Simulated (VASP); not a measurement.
# SrCo2P2: cell size against the level of theory, part 6 of 9

How close do the usual functionals, with and without dispersion, come to the cell of SrCo2P2? The start is a cell from a database of measured crystal structures.

VASP 6.6.1, plane waves and PAW; the level of theory is named at each step.

Still holding for the runs below: The k-mesh is coarse for a metal.

So far. Step 6 (Magnetic order: antiferromagnetic, q = (1/2, 0, 0)): The energy lies +9.7 meV an atom from the first pattern. The run ends antiferromagnetic with a largest moment of 0.97 μB, and the mesh shows no gap. Step 7 (The orders side by side): The session goes on in the lowest magnetic state found: antiferromagnetic, q = (1/2, 1/2, 1/2). The next one lies 7.0 meV an atom higher. The search used LDA + U; the runs below name their own level.

### Step 8. Relaxation with LDA

This step: LDA, spin-polarised from an antiferromagnetic start; plane waves and PAW (Sr_sv, Co, P) (VASP 6.6.1).

Properties are meant for the cell that this level of theory prefers, so cell and atoms are relaxed first (ISIF = 3) until forces and stress are small; EDIFFG sets the threshold.

INCAR

```
SYSTEM = SrCo2P2
PREC = Accurate
ENCUT = 520
EDIFF = 1E-06
NELM = 100
ISMEAR = -1
SIGMA = 0.05
LREAL = .FALSE.
ALGO = Normal
GGA = CA
NBANDS = 53
ISPIN = 2
MAGMOM = 0 0 1.04 -1.04 1.04 -1.04 0 0 0 0
LASPH = .TRUE.
LMAXMIX = 4
LORBIT = 11
LWAVE = .FALSE.
LCHARG = .FALSE.
KPAR = 8
IBRION = 2
NSW = 60
ISIF = 3
EDIFFG = -0.01
```

POSCAR

```
SrCo2P2
1.0
    3.7940000000      3.7940000000      0.0000000000
   -3.7940000000      3.7940000000      0.0000000000
    1.8970000000      1.8970000000      5.8050000000
Sr Co P
2 4 4
Direct
    0.0000000000      0.0000000000      0.0000000000
    0.5000000000      0.5000000000      0.0000000000
    0.5000000000      0.7500000000      0.5000000000
    0.0000000000      0.2500000000      0.5000000000
    0.0000000000      0.7500000000      0.5000000000
    0.5000000000      0.2500000000      0.5000000000
    0.6475000000      0.0000000000      0.7050000000
    0.1475000000      0.5000000000      0.7050000000
    0.8525000000      0.5000000000      0.2950000000
    0.3525000000      0.0000000000      0.2950000000
```

KPOINTS

```
Automatic mesh
0
Gamma
5 4 5
0 0 0
```

Potentials, in the order of the species: Sr_sv, Co and P (PBE family, release 64).

The run is started by

```console
$ mpirun -np 8 vasp_std
```

Output:

```text
[... set-up lines as in an earlier step ...]
 entering main loop
       N       E                     dE             d eps       ncg     rms          rms(c)
DAV:   1     0.662060210502E+03    0.66206E+03   -0.32339E+04  5724   0.150E+03
DAV:   2     0.939508585998E+00   -0.66112E+03   -0.62929E+03  5757   0.374E+02
DAV:   3    -0.723392846803E+02   -0.73279E+02   -0.68901E+02  6551   0.138E+02
DAV:   4    -0.780321143806E+02   -0.56928E+01   -0.56237E+01  9056   0.321E+01
DAV:   5    -0.783259616765E+02   -0.29385E+00   -0.29329E+00  9443   0.659E+00    0.438E+01
DAV:   6    -0.105343917897E+03   -0.27018E+02   -0.22249E+02  8105   0.142E+02    0.523E+01
DAV:   7    -0.687244828080E+02    0.36619E+02   -0.91433E+01  7458   0.108E+02    0.130E+01
DAV:   8    -0.705254824261E+02   -0.18010E+01   -0.19058E+01  8072   0.167E+01    0.125E+01
DAV:   9    -0.698815042177E+02    0.64398E+00   -0.19106E+00  8763   0.124E+01    0.488E+00
DAV:  10    -0.698930707482E+02   -0.11567E-01   -0.19181E-01  7691   0.209E+00    0.339E+00
DAV:  11    -0.698790193819E+02    0.14051E-01   -0.66098E-02  9318   0.221E+00    0.722E-01
DAV:  12    -0.698787392143E+02    0.28017E-03   -0.72146E-03  8400   0.508E-01    0.483E-01
DAV:  13    -0.698778211542E+02    0.91806E-03   -0.16020E-03  9083   0.330E-01    0.236E-01
DAV:  14    -0.698777331539E+02    0.88000E-04   -0.25776E-04  8872   0.704E-02    0.129E-01
DAV:  15    -0.698776999715E+02    0.33182E-04   -0.36135E-05  8531   0.406E-02    0.699E-02
DAV:  16    -0.698776916665E+02    0.83050E-05   -0.14766E-05  8104   0.226E-02    0.434E-02
DAV:  17    -0.698776919170E+02   -0.25051E-06   -0.17737E-05  7832   0.288E-02    0.249E-02
DAV:  18    -0.698776927835E+02   -0.86651E-06   -0.49548E-06  4544   0.163E-02
   1 F= -.69877693E+02 E0= -.69835058E+02  d E =-.698777E+02  mag=    -0.0000
 curvature:   0.00 expect dE= 0.000E+00 dE for cont linesearch  0.000E+00
 trial: gam= 0.00000 g(F)=  0.184E+00 g(S)=  0.147E+01 ort = 0.000E+00 (trialstep = 0.100E+01)
 search vector abs. value=  0.165E+01
 bond charge predicted
       N       E                     dE             d eps       ncg     rms          rms(c)
DAV:   1    -0.883323077071E+02   -0.18455E+02   -0.25870E+02  6610   0.130E+02    0.511E+01
DAV:   2    -0.113335589763E+03   -0.25003E+02   -0.26334E+02  7296   0.181E+02    0.555E+01
DAV:   3    -0.688237784637E+02    0.44512E+02   -0.13685E+02  7226   0.137E+02    0.143E+01
DAV:   4    -0.701979185188E+02   -0.13741E+01   -0.24203E+01  7190   0.162E+01    0.831E+00
DAV:   5    -0.698816983904E+02    0.31622E+00   -0.13475E+00 10129   0.751E+00    0.556E+00
DAV:   6    -0.698558825662E+02    0.25816E-01   -0.39784E-01  9755   0.418E+00    0.378E+00
DAV:   7    -0.697971319219E+02    0.58751E-01   -0.31037E-01  9692   0.502E+00    0.202E+00
DAV:   8    -0.697975988948E+02   -0.46697E-03   -0.30717E-02  9555   0.153E+00    0.109E+00
DAV:   9    -0.698003160833E+02   -0.27172E-02   -0.18266E-02 10474   0.735E-01    0.355E-01
DAV:  10    -0.697997643730E+02    0.55171E-03   -0.15951E-03  8453   0.256E-01    0.140E-01
DAV:  11    -0.697997611177E+02    0.32552E-05   -0.20167E-04  9340   0.665E-02    0.781E-02
DAV:  12    -0.697997579553E+02    0.31625E-05   -0.26438E-05  8386   0.219E-02    0.416E-02
DAV:  13    -0.697997509305E+02    0.70248E-05   -0.95890E-06  7892   0.301E-02    0.106E-02
DAV:  14    -0.697997506765E+02    0.25397E-06   -0.13781E-06  3821   0.629E-03
   2 F= -.69799751E+02 E0= -.69761252E+02  d E =0.779421E-01  mag=     0.0000
[... from here on, the cycles between the ionic steps are left out ...]
   3 F= -.70317917E+02 E0= -.70276936E+02  d E =-.440224E+00  mag=    -0.0000
   4 F= -.70317971E+02 E0= -.70277035E+02  d E =-.440278E+00  mag=     0.0000
   5 F= -.70321867E+02 E0= -.70281583E+02  d E =-.389577E-02  mag=    -0.0000
   6 F= -.70326049E+02 E0= -.70288331E+02  d E =-.807806E-02  mag=     0.0000
   7 F= -.70326068E+02 E0= -.70288117E+02  d E =-.809745E-02  mag=     0.0000
   8 F= -.70326489E+02 E0= -.70288765E+02  d E =-.420836E-03  mag=     0.0000
   9 F= -.70326549E+02 E0= -.70288758E+02  d E =-.481020E-03  mag=    -0.0000
 curvature:  -0.49 expect dE=-0.485E-03 dE for cont linesearch -0.139E-05
 trial: gam= 0.77332 g(F)=  0.521E-03 g(S)=  0.466E-03 ort = 0.618E-04 (trialstep = 0.907E+00)
 search vector abs. value=  0.189E-02
 bond charge predicted
       N       E                     dE             d eps       ncg     rms          rms(c)
DAV:   1    -0.703284553610E+02   -0.19054E-02   -0.85864E-02  5834   0.128E+00    0.369E-01
DAV:   2    -0.703317260950E+02   -0.32707E-02   -0.20017E-02  7928   0.152E+00    0.641E-01
DAV:   3    -0.703273378082E+02    0.43883E-02   -0.10698E-02  7506   0.123E+00    0.137E-01
DAV:   4    -0.703271101200E+02    0.22769E-03   -0.94476E-04  7119   0.159E-01    0.588E-02
DAV:   5    -0.703270936164E+02    0.16504E-04   -0.10176E-04  8524   0.737E-02    0.232E-02
DAV:   6    -0.703270902967E+02    0.33197E-05   -0.14387E-05  7298   0.201E-02    0.109E-02
DAV:   7    -0.703270899345E+02    0.36223E-06   -0.11023E-06  4298   0.918E-03
  10 F= -.70327090E+02 E0= -.70289549E+02  d E =-.540563E-03  mag=    -0.0000
 trial-energy change:   -0.000541  1 .order   -0.000540   -0.000939   -0.000142
 step:   1.0682(harm=  1.0682)  dis= 0.00344  next Energy=   -70.327102 (dE=-0.553E-03)
 reached required accuracy - stopping structural energy minimisation
```

The job ended after 8.9 min (8 MPI ranks of Intel Xeon Platinum 8259CL at 2.50GHz (Skylake/Cascade Lake), shared host; peak memory 4.2 GiB; 70 min of CPU time).

Parts of OUTCAR (step 8):

```text
   ENCUT  =  520.0 eV  38.22 Ry    6.18 a.u.   9.98  9.98 11.89*2*pi/ulx,y,z

   NELECT =      76.0000    total number of electrons

 E-fermi :   7.7235

 spin component 1
 k-point     1 :       0.0000    0.0000    0.0000
  band No.  band energies     occupation
    ...
     35       6.3808      1.00000
     36       6.6113      1.00000
     37       6.9320      1.00000
     38       6.9322      1.00000
     39       7.4054      0.99827
     40       7.7691      0.28633
     41       7.8351      0.09685
     42       8.3146      0.00001
     43      10.1383      0.00000
     44      10.1386      0.00000
    ...

 k-point     2 :       0.2000    0.0000    0.0000
  band No.  band energies     occupation
    ...
     35       6.6443      1.00000
     36       6.6451      1.00000
     37       6.7242      1.00000
     38       6.7650      1.00000
     39       7.6124      0.90221
     40       7.8324      0.10163
     41       8.0125      0.00308
     42       8.2050      0.00007
     43       9.3584      0.00000
     44      10.2181      0.00000
    ...

  Total        0.0319176      0.0319176      0.0860685     -0.0026492      0.0000000      0.0000000
  in kB        0.3302479      0.3302479      0.8905402     -0.0274109      0.0000000      0.0000000
  external PRESSURE =       0.5170120 kB  Pullay stress =       0.0000000 kB

 POSITION                                       TOTAL-FORCE (eV/Angst)
 -----------------------------------------------------------------------------------
      0.00000      0.00000      0.00000        -0.000000     -0.000000      0.000000
      0.00064      3.66604      0.00000        -0.000000     -0.000000      0.000000
      0.00096      5.49906      2.88036         0.000000      0.000000      0.000000
      0.00032      1.83302      2.88036         0.000000      0.000000      0.000000
     -1.83238      3.66572      2.88036         0.000000      0.000000     -0.000000
      1.83366      3.66636      2.88036         0.000000      0.000000      0.000000
      3.66668      3.66668      4.04874         0.000000      0.000000     -0.004410
      0.00064      3.66604      4.04874         0.000000      0.000000     -0.004410
      1.83398      5.49938      1.71199        -0.000000     -0.000000      0.004410
      1.83334      1.83334      1.71199        -0.000000     -0.000000      0.004410
 -----------------------------------------------------------------------------------
    total drift:                               -0.000000      0.000000      0.000000

  FREE ENERGIE OF THE ION-ELECTRON SYSTEM (eV)
  ---------------------------------------------------
  free  energy   TOTEN  =       -70.3270899345 eV

  energy  without entropy=      -70.2520089837  energy(sigma->0) =      -70.28954946

 reached required accuracy - stopping structural energy minimisation

 magnetization (x)
# of ion       s       p       d       tot
------------------------------------------
    1        0.000   0.000   0.000   0.000
    2        0.000   0.000   0.000   0.000
    3       -0.000  -0.000   0.000   0.000
    4        0.000   0.000  -0.000  -0.000
    5       -0.000  -0.000   0.000   0.000
    6        0.000   0.000  -0.000  -0.000
    7        0.000   0.000   0.000   0.000
    8        0.000   0.000   0.000   0.000
    9        0.000   0.000   0.000   0.000
   10        0.000   0.000   0.000   0.000
--------------------------------------------------
tot          0.000   0.000   0.000   0.000

[... 5 parts as in an earlier step ...]

[... 11 further parts left out ...]
```

The moments of the start collapse, so the state is non-magnetic. The run keeps the 8 symmetry operations of its start, so it cannot find a distortion of lower symmetry.

Step by step:

```tsv
step	energy less that of the first step (eV)	largest force (eV/Å)	pressure (GPa)	volume (Å³)
1	0.0000	0.9761	-9.58	167.12
2	0.0779	1.5420	13.87	144.10
3	-0.4402	0.0776	-0.23	155.34
4	-0.4403	0.1021	0.02	155.11
5	-0.4442	0.0641	0.06	154.92
6	-0.4484	0.0445	0.19	154.39
7	-0.4484	0.0367	0.23	154.43
8	-0.4488	0.0594	-0.29	155.03
9	-0.4489	0.0520	-0.16	154.84
10	-0.4494	0.0044	0.05	154.85
```

```tsv
cell as run	before	after	change
a (Å)	5.366	5.185	-3.4 %
b (Å)	5.366	5.184	-3.4 %
c (Å)	6.395	6.317	-1.2 %
β (°)	65.20	65.77	+0.9 %
volume (Å³/atom)	16.71	15.48	-7.3 %
```

The atoms that moved most (Å, as changes of fractional coordinates times the final cell):

```tsv
atom	dx	dy	dz	length
P7	0.000	0.000	-0.013	0.013
P8	0.000	0.000	-0.013	0.013
P9	0.000	0.000	0.013	0.013
P10	0.000	0.000	0.013	0.013
```

Final coordinates:

```cif
data_structure
_symmetry_space_group_name_H-M 'P 1'
_symmetry_Int_Tables_number 1
_cell_length_a 5.1855
_cell_length_b 5.1837
_cell_length_c 6.3173
_cell_angle_alpha 90.000
_cell_angle_beta 65.769
_cell_angle_gamma 90.000
_cell_volume 154.85
loop_
_atom_site_label
_atom_site_type_symbol
_atom_site_fract_x
_atom_site_fract_y
_atom_site_fract_z
_atom_site_occupancy
Sr1 Sr 0.00000 0.00000 0.00000 1
Sr2 Sr 0.50000 0.50000 0.00000 1
Co3 Co 0.50000 0.75000 0.50000 1
Co4 Co 0.00000 0.25000 0.50000 1
Co5 Co 0.00000 0.75000 0.50000 1
Co6 Co 0.50000 0.25000 0.50000 1
P7 P 0.64859 0.00000 0.70282 1
P8 P 0.14859 0.50000 0.70282 1
P9 P 0.85141 0.50000 0.29718 1
P10 P 0.35141 0.00000 0.29718 1
```

This step gave:

* irreducible k-points: 27
* symmetry operations: 8
* free energy (TOTEN): -70.3271 eV
* energy at zero smearing: -70.2895 eV
* Fermi energy: 7.723 eV
* pressure: 0.05170 GPa
* SCF cycles over all ionic steps: 100

The spin moment in the PAW sphere vanishes on all atoms.

It ends with a largest force of 0.004 eV/Å and a pressure of 0.05 GPa. The volume lies -7.3 % from that of the database's start, which holds the thermal and zero-point expansion of its experiment. LDA is known to overbind. The moments are lost on the way, which shrinks a magnet's cell; a magnetic solution may have been missed.

(Continued in part 7 of 9.)

[Lines on the potential files, build, host, timing and source positions are cut from VASP's logs without a mark.]

[Logs are printed without paths, hosts, clocks, repeated set-up lines and the standing remarks that a program may print on its own settings, such as how far it seeks lower states.]

[Hosts, paths, dates, database ids (printed as entryN), source tags and the programs' standing remarks are cut or masked in the printed files.]

[A measured line is paired with the nearest computed mode of its activity, which favours agreement.]

[In band tables of VASP the shares of atoms and orbitals are scaled to a sum of 1 inside the atoms' spheres.]
